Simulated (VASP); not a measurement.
# ScCu (Pm-3m) in VASP: notebook

Runs on ScCu. Level: PBEsol. Tasks: relaxation of cell and atoms.

All numbers are computed with VASP 6.6.1; they aren't measurements. Logs are shortened: lines on timing, memory, paths and dates and some standing lists are left out, and cuts for length are marked.

### 1 The cell of the first run

The structure is cubic, space group Pm-3m (No. 221). The conventional cell has a = 3.210 Å, b = 3.210 Å, c = 3.210 Å, α = 90.00°, β = 90.00°, γ = 90.00°. Sc (site symmetry m-3m) has 8 Cu at 2.78 Å and 6 Sc at 3.21 Å within 3.7 Å. Cu (site symmetry m-3m) has 8 Sc at 2.78 Å and 6 Cu at 3.21 Å within 3.7 Å.

### 2 Relaxation of cell and atoms, PBEsol, target pressure 7 GPa, at which the enthalpy is minimised

The input, INCAR:

```
ALGO     = Normal         # electronic algorithm
EDIFF    = 1E-7           # SCF threshold, eV
EDIFFG   = -0.002         # ionic threshold
ENCUT    = 600            # plane-wave cutoff, eV
GGA      = PS             # functional
IBRION   = 2              # ionic algorithm
ISIF     = 3              # what is computed and relaxed
ISMEAR   = -1             # smearing method
LASPH    = T              # aspherical terms in the spheres
LCHARG   = F              # write CHGCAR
LREAL    = F              # projectors in reciprocal space
LWAVE    = F              # write WAVECAR
NELM     = 80             # most SCF steps
NSW      = 100            # ionic steps
PREC     = Accurate       # precision mode
PSTRESS  = 70.0         
SIGMA    = 0.1            # smearing width, eV
```

The input, KPOINTS:

```
k-points
0
Gamma
  14 14 14
```

The input, POSCAR:

```
ScCu
1.0
    3.2100095799      0.0000000000      0.0000000000
    0.0000000000      3.2100095799      0.0000000000
    0.0000000000      0.0000000000      3.2100095799
Sc Cu
1 1
Direct
    0.5000000000      0.5000000000      0.5000000000
    0.0000000000      0.0000000000      0.0000000000
```

Potentials or basis: VASP PAW PBE potentials, release 64 (Sc_sv, Cu).

The run is started by

```console
cat potpaw_PBE.64/Sc_sv/POTCAR potpaw_PBE.64/Cu/POTCAR > POTCAR
mpirun -np 1 vasp_std > vasp.out
```

OUTCAR:

```text
EDIFF = 1E-7
   EDIFFG = -0.002
   ENCUT = 600
   GGA = PS
   IBRION = 2
   ISIF = 3
   ISMEAR = -1
   LASPH = T
   LREAL = F
   NELM = 80
   NSW = 100
   PREC = Accurate
   PSTRESS = 70.0

 ion  position               nearest neighbor table
   1  0.500  0.500  0.500-   2 2.78   2 2.78   2 2.78   2 2.78   2 2.78   2 2.78   2 2.78   2 2.78

   2  0.000  0.000  0.000-   1 2.78   1 2.78   1 2.78   1 2.78   1 2.78   1 2.78   1 2.78   1 2.78

  LATTYP: Found a simple cubic cell.
 ALAT       =     3.2100095799

  Lattice vectors:

 A1 = (   3.2100095799,   0.0000000000,   0.0000000000)
 A2 = (   0.0000000000,   3.2100095799,   0.0000000000)
 A3 = (   0.0000000000,   0.0000000000,   3.2100095799)

Analysis of symmetry for initial positions (statically):
=====================================================================
 Subroutine PRICEL returns:
 Original cell was already a primitive cell.

 Routine SETGRP: Setting up the symmetry group for a
 simple cubic supercell.

 Subroutine GETGRP returns: Found 48 space group operations
 (whereof 48 operations were pure point group operations)
 out of a pool of 48 trial point group operations.

The static configuration has the point symmetry O_h .

Analysis of symmetry for dynamics (positions and initial velocities):
=====================================================================
 Subroutine PRICEL returns:
 Original cell was already a primitive cell.

 Routine SETGRP: Setting up the symmetry group for a
 simple cubic supercell.

 Subroutine GETGRP returns: Found 48 space group operations
 (whereof 48 operations were pure point group operations)
 out of a pool of 48 trial point group operations.

The dynamic configuration has the point symmetry O_h .

 Subroutine INISYM returns: Found 48 space group operations
 (whereof 48 operations are pure point group operations),
 and found     1 'primitive' translations

----------------------------------------------------------------------------------------

                                     Primitive cell

  volume of cell :      33.0765

  direct lattice vectors                    reciprocal lattice vectors
     3.210009580  0.000000000  0.000000000     0.311525550  0.000000000  0.000000000
     0.000000000  3.210009580  0.000000000     0.000000000  0.311525550  0.000000000
     0.000000000  0.000000000  3.210009580     0.000000000  0.000000000  0.311525550

  length of vectors
     3.210009580  3.210009580  3.210009580     0.311525550  0.311525550  0.311525550

  position of ions in fractional coordinates (direct lattice)
     0.500000000  0.500000000  0.500000000
     0.000000000  0.000000000  0.000000000

  ion indices of the primitive-cell ions
   primitive index   ion index
                 1           1
                 2           2

----------------------------------------------------------------------------------------

 KPOINTS: k-points

Automatic generation of k-mesh.
 Grid dimensions read from file:
 generate k-points for:   14   14   14

 Generating k-lattice:

  Cartesian coordinates                     Fractional coordinates (reciprocal lattice)
     0.022251825  0.000000000  0.000000000     0.071428571  0.000000000  0.000000000
     0.000000000  0.022251825  0.000000000     0.000000000  0.071428571  0.000000000
     0.000000000  0.000000000  0.022251825     0.000000000  0.000000000  0.071428571

  Length of vectors
     0.022251825  0.022251825  0.022251825

  Shift w.r.t. Gamma in fractional coordinates (k-lattice)
     0.000000000  0.000000000  0.000000000

 Subroutine IBZKPT returns following result:
 ===========================================

 Found    120 irreducible k-points:

 Following reciprocal coordinates:
            Coordinates               Weight
  0.000000  0.000000  0.000000      1.000000
  0.071429  0.000000  0.000000      6.000000
  0.142857  0.000000  0.000000      6.000000
  0.214286  0.000000  0.000000      6.000000
  0.285714  0.000000  0.000000      6.000000
  0.357143  0.000000  0.000000      6.000000
[... 16 lines left out ...]
  0.285714  0.214286  0.000000     24.000000
  0.357143  0.214286  0.000000     24.000000
 [... further k-points ...]
   k-points           NKPTS =    120   k-points in BZ     NKDIM =    120   number of bands    NBANDS=     15
   number of dos      NEDOS =    301   number of ions     NIONS =      2
   total plane-waves  NPLWV =  21952
   dimension x,y,z NGX =    28 NGY =   28 NGZ =   28
   dimension x,y,z NGXF=    56 NGYF=   56 NGZF=   56
   ions per type =               1   1
   NGX,Y,Z   is equivalent  to a cutoff of  14.50, 14.50, 14.50 a.u.
   NGXF,Y,Z  is equivalent  to a cutoff of  29.00, 29.00, 29.00 a.u.
 SYSTEM =  unknown system
   PREC   = accura    normal or accurate (medium, high low for compatibility)
   ISTART =      0    job   : 0-new  1-cont  2-samecut
   ICHARG =      2    charge: 1-file 2-atom 10-const
   ISPIN  =      1    spin polarized calculation?
   LNONCOLLINEAR =      F non collinear calculations
   LSORBIT =      F    spin-orbit coupling
   LASPH  =      T    aspherical Exc in radial PAW
   ENCUT  =  600.0 eV  44.10 Ry    6.64 a.u.   6.41  6.41  6.41*2*pi/ulx,y,z
   NELM   =     80;   NELMIN=  2; NELMDL= -5     # of ELM steps
   EDIFF  = 0.1E-06   stopping-criterion for ELM
   LREAL  =      F    real-space projection
   EDIFFG = -.2E-02   stopping-criterion for IOM
   NSW    =    100    number of steps for IOM
   IBRION =      2    ionic relax: 0-MD 1-quasi-New 2-CG
   NFREE  =      1    steps in history (QN), initial steepest desc. (CG)
   ISIF   =      3    stress and relaxation
   ISYM   =      2    0-nonsym 1-usesym 2-fastsym
   POTIM  = 0.5000    time-step for ionic-motion
   TEBEG  =    0.0;   TEEND  =   0.0 temperature during run
   PSTRESS=   70.0 pullay stress
   NELECT =      22.0000    total number of electrons
   NUPDOWN=      -1.0000    fix difference up-down
   EMIN   =  10.00;   EMAX   =-10.00  energy-range for DOS
   EFERMI =   0.00;   METHOD = LEGACY
   ISMEAR =    -1;   SIGMA  =   0.10  broadening in eV -4-tet -1-fermi 0-gaus
   EFERMI_NEDOS =   21; number of points for ismear=-14 and -15
   IALGO  =     38    algorithm
   IMIX   =      4    mixing-type and parameters
     AMIX     =   0.40;   BMIX     =  1.00
     AMIX_MAG =   1.60;   BMIX_MAG =  1.00
  volume/ion in A,a.u.               =      16.54       111.61
  Fermi-wavevector in a.u.,A,eV,Ry     =   1.429035  2.700484 27.784998  2.042140
  Thomas-Fermi vector in A             =   2.549032
   LORBIT       =      0    0 simple, 1 ext, 2 COOP (PROOUT), +10 PAW based schemes
   GGA     = PS    functional components
   LHFCALC =     F    Hartree Fock is set to
   AEXX    =    0.0000 exact exchange contribution
   IVDW    =     0    specifies the selected vdW correction
   LEPSILON=     F    determine dielectric tensor
   LRPA    =     F    only Hartree local field effects (RPA)
 conjugate gradient relaxation of ions
 non-spin polarized calculation
  energy-cutoff  :      600.00
  volume of cell :       33.08
 maximum number of plane-waves:      1141
 NGX is ok and might be reduce to    28
   NGX = 13   NGY = 13   NGZ = 13

--------------------------------------- Ionic step        1  -------------------------------------------

 number of electron      22.0000007 magnetization

 Free energy of the ion-electron system (eV)
  ---------------------------------------------------
  ext. energy  EPLUGINS =         0.00000000
  ---------------------------------------------------
  free energy    TOTEN  =       -11.46232257 eV

  energy without entropy =      -11.41400844  energy(sigma->0) =      -11.43816551

------------------------ aborting loop because EDIFF is reached ----------------------------------------

  FORCE on cell =-STRESS in cart. coord.  units (eV):
  Direction    XX          YY          ZZ          XY          YZ          ZX
  --------------------------------------------------------------------------------------
  -------------------------------------------------------------------------------------
  Total        0.0785439      0.0785439      0.0785439      0.0000000      0.0000000      0.0000000
  in kB        3.8045563      3.8045563      3.8045563      0.0000000      0.0000000      0.0000000
  external PRESSURE =     -66.1954437 kB  Pullay stress =      70.0000000 kB
[... 289 lines left out ...]
  enthalpy is  TOTEN    =       -10.0577117029 eV   P V=        1.3627185757

--------------------------------------- Ionic step        9  -------------------------------------------

 number of electron      21.9999988 magnetization

 Free energy of the ion-electron system (eV)
  ---------------------------------------------------
  ext. energy  EPLUGINS =         0.00000000
  ---------------------------------------------------
  free energy    TOTEN  =       -11.42038425 eV

  energy without entropy =      -11.37392162  energy(sigma->0) =      -11.39715294

 E-fermi :   6.2368     XC(G=0): -11.7636

 val. band max:        6.2257559629   @ k =   0.2857   0.2143   0.0000
 cond. band min:       6.2386351028   @ k =   0.2857   0.2857   0.0714
 fundamental gap:      0.0128791400
 Fermi energy:         6.2367658644

 k-point     1 :       0.0000    0.0000    0.0000
  band No.  band energies     occupation
      1     -42.9518      2.00000
      2     -21.5425      2.00000
      3     -21.5425      2.00000
      4     -21.5425      2.00000
      5      -1.2516      2.00000
      6       1.9893      2.00000
      7       1.9893      2.00000
      8       2.9993      2.00000
      9       2.9993      2.00000
     10       2.9993      2.00000
     11       6.7961      0.00742
     12       6.7961      0.00742
     13       9.8226      0.00000
     14       9.8226      0.00000
     15       9.8226      0.00000
[... 397 lines left out ...]
 k-point    24 :       0.3571    0.2143    0.0000
  band No.  band energies     occupation
      1     -42.9110      2.00000
      2     -21.8006      2.00000
      3     -21.6451      2.00000
      4     -21.5078      2.00000
      5       1.2220      2.00000
      6       2.3223      2.00000
      7       2.6537      2.00000
      8       2.7941      2.00000
      9       2.9486      2.00000
     10       3.0516      2.00000
     11       5.5662      1.99755
     12       6.8832      0.00311
     13       7.6244      0.00000
     14       8.3856      0.00000
     15       9.4191      0.00000

 [... further k-points ...]

------------------------ aborting loop because EDIFF is reached ----------------------------------------

  FORCE on cell =-STRESS in cart. coord.  units (eV):
  Direction    XX          YY          ZZ          XY          YZ          ZX
  --------------------------------------------------------------------------------------
  -------------------------------------------------------------------------------------
  Total        1.3596707      1.3596707      1.3596707      0.0000000      0.0000000      0.0000000
  in kB       69.8458019     69.8458019     69.8458019      0.0000000      0.0000000      0.0000000
  external PRESSURE =      -0.1541981 kB  Pullay stress =      70.0000000 kB
[... 17 lines left out ...]
  FREE ENERGIE OF THE ION-ELECTRON SYSTEM (eV)
  ---------------------------------------------------
  free  energy   TOTEN  =       -11.4203842453 eV

  energy  without entropy=      -11.3739216247  energy(sigma->0) =      -11.39715294

  enthalpy is  TOTEN    =       -10.0577117851 eV   P V=        1.3626724602

 reached required accuracy - stopping structural energy minimisation
```

Wall time 3 min (1 thread of Intel Xeon 6975P-C (Granite Rapids), shared host); peak memory 0.23 GiB.

Results:

| Quantity | Value |
| --- | --- |
| Free energy | -11.4204 eV |
| Relaxed volume | 15.59 Å³/atom |
| Relaxed cell | a = 3.148 Å, b = 3.148 Å, c = 3.148 Å, α = 90.00°, β = 90.00°, γ = 90.00° |
| Space group after relaxing (to 0.1 Å) | Pm-3m (No. 221) |
| Energy change on relaxing (the run minimises the enthalpy) | +21.0 meV/atom |
| Ionic steps | 9 |
| Pressure after relaxing | 7.0 GPa |
| Band gap on the k mesh | zero (bands 11 and 12 overlap by 2.25 eV) |

The path:
| step | energy change (eV) | largest force (eV/Å) | pressure (GPa) | volume (Å³) |
| --- | --- | --- | --- | --- |
| 1 | 0.0000 | 0.0000 | 0.38 | 33.08 |
| 2 | 0.1194 | 0.0000 | 12.61 | 29.91 |
| 3 | 0.0415 | 0.0000 | 6.94 | 31.20 |
| 4 | 0.0431 | 0.0000 | 7.14 | 31.16 |
| 5 | 0.0406 | 0.0000 | 6.81 | 31.22 |
| 6 | 0.0420 | 0.0000 | 7.03 | 31.19 |
| 7 | 0.0418 | 0.0000 | 6.96 | 31.19 |
| 8 | 0.0419 | 0.0000 | 6.96 | 31.19 |
| 9 | 0.0419 | 0.0000 | 6.98 | 31.19 |

Final structure:
```
Sc Cu
1.0
     3.14776    0.00000    0.00000
     0.00000    3.14776    0.00000
     0.00000    0.00000    3.14776
Sc Cu
1 1
Direct
  0.50000 0.50000 0.50000
  0.00000 0.00000 0.00000
```

Levels at points of the mesh, in eV from the Fermi level:
```tsv
k point	band 8	band 9	band 10	band 11	band 12	band 13	band 14	band 15
(0.00, 0.00, 0.00)	-3.24	-3.24	-3.24	0.56	0.56	3.59	3.59	3.59
(0.50, 0.00, 0.00)	-3.35	-3.35	-3.12	-2.13	0.24	1.51	1.51	3.47
(0.50, 0.50, 0.00)	-3.62	-2.85	-1.89	0.24	0.24	1.02	2.83	2.83
(0.50, 0.50, 0.50)	-2.83	-2.83	-1.69	-1.69	-1.69	3.62	4.41	4.41
```

Caveat: the cell is relaxed towards a set pressure, so the run minimises the enthalpy, not the energy; the PAW data sets were made with another functional, which shifts forces and pressure a little.

[end of part 1 of 2]

The gap in the log of VASP goes by the Fermi energy; the results here count the filled bands.